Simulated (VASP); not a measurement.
# HgPd (P4/mmm) in VASP: relaxation of cell and atoms with r2SCAN

Aim: the relaxation of cell and atoms of HgPd with r2SCAN.

Everything below comes from runs of VASP 6.6.1. Logs are shortened: lines on timing, memory, paths and dates and some standing lists are left out, and cuts for length are marked.

## (1) The cell of the first run

Symmetry: P4/mmm, No. 123, tetragonal system. Conventional cell: a = 3.026 Å, b = 3.026 Å, c = 3.702 Å, α = 90.00°, β = 90.00°, γ = 90.00°. Within 3.8 Å of Hg (site symmetry 4/mmm) lie 8 Pd at 2.83 Å and 6 Hg at 3.03 to 3.70 Å. Within 3.8 Å of Pd (site symmetry 4/mmm) lie 8 Hg at 2.83 Å and 6 Pd at 3.03 to 3.70 Å.

## (2) Relaxation of cell and atoms, r2SCAN

POSCAR reads:

```
HgPd
1.0
    3.0260000000      0.0000000000      0.0000000000
    0.0000000000      3.0260000000      0.0000000000
    0.0000000000      0.0000000000      3.7020000000
Hg Pd
1 1
Direct
    0.0000000000      0.0000000000      0.0000000000
    0.5000000000      0.5000000000      0.5000000000
```

INCAR.step1 reads:

```
ALGO = Normal
EDIFF = 1E-4
ENCUT = 600
GGA = PE
ISMEAR = -1
LASPH = T
LCHARG = F
LREAL = F
LWAVE = T
NELM = 80
PREC = Accurate
SIGMA = 0.1
```

INCAR.step2 reads:

```
ALGO = Normal
EDIFF = 1E-6
EDIFFG = -0.01
ENCUT = 600
IBRION = 2
ISIF = 3
ISMEAR = -1
ISTART = 1
LASPH = T
LCHARG = F
LMIXTAU = T
LREAL = F
LWAVE = F
METAGGA = R2SCAN
NELM = 80
NSW = 80
PREC = Accurate
SIGMA = 0.1
```

KPOINTS reads:

```
k-points
0
Gamma
  10 10 9
```

Potentials or basis: VASP PAW PBE potentials, release 64 (Hg, Pd).

On the command line:

```sh
$ cat potpaw_PBE.64/Hg/POTCAR potpaw_PBE.64/Pd/POTCAR > POTCAR
$ cp INCAR.step1 INCAR
$ mpirun -np 1 vasp_std > vasp.out
$ cp INCAR.step2 INCAR
$ mpirun -np 1 vasp_std > vasp.out
```

OUTCAR:

```text
EDIFF = 1E-6
   EDIFFG = -0.01
   ENCUT = 600
   IBRION = 2
   ISIF = 3
   ISMEAR = -1
   ISTART = 1
   LASPH = T
   LREAL = F
   METAGGA = R2SCAN
   NELM = 80
   NSW = 80
   PREC = Accurate

 ion  position               nearest neighbor table
   1  0.000  0.000  0.000-   2 2.83   2 2.83   2 2.83   2 2.83   2 2.83   2 2.83   2 2.83   2 2.83

   2  0.500  0.500  0.500-   1 2.83   1 2.83   1 2.83   1 2.83   1 2.83   1 2.83   1 2.83   1 2.83

  LATTYP: Found a simple tetragonal cell.
 ALAT       =     3.0260000000
 C/A-ratio  =     1.2233972241

  Lattice vectors:

 A1 = (   3.0260000000,   0.0000000000,   0.0000000000)
 A2 = (   0.0000000000,   3.0260000000,   0.0000000000)
 A3 = (   0.0000000000,   0.0000000000,   3.7020000000)

Analysis of symmetry for initial positions (statically):
=====================================================================
 Subroutine PRICEL returns:
 Original cell was already a primitive cell.

 Routine SETGRP: Setting up the symmetry group for a
 simple tetragonal supercell.

 Subroutine GETGRP returns: Found 16 space group operations
 (whereof 16 operations were pure point group operations)
 out of a pool of 16 trial point group operations.

The static configuration has the point symmetry D_4h.

Analysis of symmetry for dynamics (positions and initial velocities):
=====================================================================
 Subroutine PRICEL returns:
 Original cell was already a primitive cell.

 Routine SETGRP: Setting up the symmetry group for a
 simple tetragonal supercell.

 Subroutine GETGRP returns: Found 16 space group operations
 (whereof 16 operations were pure point group operations)
 out of a pool of 16 trial point group operations.

The dynamic configuration has the point symmetry D_4h.

 Subroutine INISYM returns: Found 16 space group operations
 (whereof 16 operations are pure point group operations),
 and found     1 'primitive' translations

----------------------------------------------------------------------------------------

                                     Primitive cell

  volume of cell :      33.8980

  direct lattice vectors                    reciprocal lattice vectors
     3.026000000  0.000000000  0.000000000     0.330469266  0.000000000  0.000000000
     0.000000000  3.026000000  0.000000000     0.000000000  0.330469266  0.000000000
     0.000000000  0.000000000  3.702000000     0.000000000  0.000000000  0.270124257

  length of vectors
     3.026000000  3.026000000  3.702000000     0.330469266  0.330469266  0.270124257

  position of ions in fractional coordinates (direct lattice)
     0.000000000  0.000000000  0.000000000
[... 98 lines left out ...]
     AMIX_MAG =   1.60;   BMIX_MAG =  1.00
  volume/ion in A,a.u.               =      16.95       114.38
  Fermi-wavevector in a.u.,A,eV,Ry     =   1.417395  2.678489 27.334231  2.009009
  Thomas-Fermi vector in A             =   2.538630
   LORBIT       =      0    0 simple, 1 ext, 2 COOP (PROOUT), +10 PAW based schemes
   METAGGA = R2SCAN    functional components
   LHFCALC =     F    Hartree Fock is set to
   AEXX    =    0.0000 exact exchange contribution
   IVDW    =     0    specifies the selected vdW correction
   LEPSILON=     F    determine dielectric tensor
   LRPA    =     F    only Hartree local field effects (RPA)
 conjugate gradient relaxation of ions
 non-spin polarized calculation
  energy-cutoff  :      600.00
  volume of cell :       33.90
 maximum number of plane-waves:      1148
   NGX = 13   NGY = 13   NGZ = 15

--------------------------------------- Ionic step        1  -------------------------------------------

 number of electron      22.0000000 magnetization

 Free energy of the ion-electron system (eV)
  ---------------------------------------------------
  ext. energy  EPLUGINS =         0.00000000
  ---------------------------------------------------
  free energy    TOTEN  =       -72.68087421 eV

  energy without entropy =      -72.65822253  energy(sigma->0) =      -72.66954837

------------------------ aborting loop because EDIFF is reached ----------------------------------------

  FORCE on cell =-STRESS in cart. coord.  units (eV):
  Direction    XX          YY          ZZ          XY          YZ          ZX
  --------------------------------------------------------------------------------------
  -------------------------------------------------------------------------------------
  Total        1.2778764      1.2778764      1.3276714      0.0000000     -0.0000000      0.0000000
  in kB       60.3983612     60.3983612     62.7519073      0.0000000     -0.0000000      0.0000000
  external PRESSURE =      61.1828766 kB  Pullay stress =       0.0000000 kB
[... 59 lines left out ...]
--------------------------------------- Ionic step        3  -------------------------------------------

 number of electron      22.0000001 magnetization

 Free energy of the ion-electron system (eV)
  ---------------------------------------------------
  ext. energy  EPLUGINS =         0.00000000
  ---------------------------------------------------
  free energy    TOTEN  =       -72.70706559 eV

  energy without entropy =      -72.68355102  energy(sigma->0) =      -72.69530830

 E-fermi :   6.4008     XC(G=0): -13.1218

 val. band max:        6.3897417599   @ k =   0.3000   0.3000   0.4444
 cond. band min:       6.4080102189   @ k =   0.4000   0.2000   0.4444
 fundamental gap:      0.0182684590
 Fermi energy:         6.4008408505

 k-point     1 :       0.0000    0.0000    0.0000
  band No.  band energies     occupation
      1      -3.2704      2.00000
      2      -2.4354      2.00000
      3      -2.0891      2.00000
      4      -0.9357      2.00000
      5      -0.9357      2.00000
      6      -0.5050      2.00000
      7       3.0254      2.00000
      8       3.5672      2.00000
      9       4.7837      2.00000
     10       4.7837      2.00000
     11       4.9190      2.00000
     12       9.2256      0.00000
     13      14.7565      0.00000
     14      14.8621      0.00000
[... 401 lines left out ...]
      2      -1.9233      2.00000
      3      -1.7578      2.00000
      4      -1.1227      2.00000
      5      -0.8653      2.00000
      6      -0.6873      2.00000
      7       3.1077      2.00000
      8       3.6350      2.00000
      9       3.8461      2.00000
     10       4.4297      2.00000
     11       4.7344      2.00000
     12       9.8740      0.00000
     13      11.1554      0.00000
     14      16.5504      0.00000
     15      16.8485      0.00000

 [... further k-points ...]
[... 5 lines left out ...]
  --------------------------------------------------------------------------------------
  -------------------------------------------------------------------------------------
  Total       -0.0194606     -0.0194606      0.0187392      0.0000000     -0.0000000      0.0000000
  in kB       -0.8817517     -0.8817517      0.8490675      0.0000000     -0.0000000      0.0000000
  external PRESSURE =      -0.3048120 kB  Pullay stress =       0.0000000 kB
[... 17 lines left out ...]
  FREE ENERGIE OF THE ION-ELECTRON SYSTEM (eV)
  ---------------------------------------------------
  free  energy   TOTEN  =       -72.7070655852 eV

  energy  without entropy=      -72.6835510192  energy(sigma->0) =      -72.69530830

 reached required accuracy - stopping structural energy minimisation
```

OUTCAR.step1:

```text
EDIFF = 1E-4
   ENCUT = 600
   GGA = PE
   ISMEAR = -1
   LASPH = T
   LREAL = F
[... 652 lines left out ...]
 -----------------------------------------------------------------------------------
      0.00000      0.00000      0.00000         0.000000      0.000000      0.000000
      1.51300      1.51300      1.85100         0.000000      0.000000      0.000000
 -----------------------------------------------------------------------------------
    total drift:                                0.000000      0.000000     -0.000000

  FREE ENERGIE OF THE ION-ELECTRON SYSTEM (eV)
  ---------------------------------------------------
  free  energy   TOTEN  =        -5.6502271537 eV

  energy  without entropy=       -5.6275726285  energy(sigma->0) =       -5.63889989
```

OSZICAR.step1:

```text
N       E                     dE             d eps       ncg     rms          rms(c)
DAV:   1     0.160231614021E+03    0.16023E+03   -0.13236E+04  3230   0.165E+03
DAV:   2    -0.325411254335E+01   -0.16349E+03   -0.15618E+03  3255   0.354E+02
DAV:   3    -0.597429104997E+01   -0.27202E+01   -0.27142E+01  3948   0.539E+01
DAV:   4    -0.598364211430E+01   -0.93511E-02   -0.93504E-02  3640   0.266E+00
DAV:   5    -0.598375482554E+01   -0.11271E-03   -0.11271E-03  4060   0.340E-01    0.957E+00
DAV:   6    -0.569431494711E+01    0.28944E+00   -0.82832E-01  3739   0.159E+01    0.764E+00
DAV:   7    -0.566219285800E+01    0.32122E-01   -0.22782E-01  3213   0.519E+00    0.343E+00
DAV:   8    -0.565110015848E+01    0.11093E-01   -0.37532E-02  3633   0.276E+00    0.115E+00
DAV:   9    -0.565024518174E+01    0.85498E-03   -0.58470E-03  3458   0.125E+00    0.122E-01
DAV:  10    -0.565022715369E+01    0.18028E-04   -0.17905E-04  3034   0.127E-01
   1 F= -.56502272E+01 E0= -.56388999E+01  d E =-.226545E-01
```

It took 8.5 min on 1 thread of Intel Xeon 8259CL, shared host; peak memory 0.22 GiB.

Results:

```yaml
Free_energy: -72.7071 eV
Relaxed_volume: 17.68 Å³/atom
Relaxed_cell: a = 3.068 Å, b = 3.068 Å, c = 3.756 Å, α = 90.00°, β = 90.00°, γ = 90.00°
Space_group_after_relaxing_to_0.1_Å: P4/mmm (No. 123)
Energy_gained_by_relaxing: 13.1 meV/atom
Ionic_steps: 3
Pressure_after_relaxing: 0.0 GPa
Band_gap_on_the_k_mesh: zero (bands 11 and 12 overlap by 3.72 eV)
```

The path:
| step | energy change (eV) | largest force (eV/Å) | pressure (GPa) | volume (Å³) |
| --- | --- | --- | --- | --- |
| 1 | 0.0000 | 0.0000 | 6.12 | 33.90 |
| 2 | 0.0074 | 0.0000 | -5.57 | 37.17 |
| 3 | -0.0262 | 0.0000 | -0.03 | 35.36 |

Final structure:
```cif
data_structure
_symmetry_space_group_name_H-M 'P 1'
_symmetry_Int_Tables_number 1
_cell_length_a 3.0684
_cell_length_b 3.0684
_cell_length_c 3.7558
_cell_angle_alpha 90.000
_cell_angle_beta 90.000
_cell_angle_gamma 90.000
_cell_volume 35.36
loop_
_atom_site_label
_atom_site_type_symbol
_atom_site_fract_x
_atom_site_fract_y
_atom_site_fract_z
_atom_site_occupancy
Hg1 Hg 0.00000 0.00000 0.00000 1
Pd1 Pd 0.50000 0.50000 0.50000 1
```

Caveat: the PAW data sets were made with another functional, which shifts forces and pressure a little; spin-orbit coupling is left out, which moves the levels of the heavy elements.
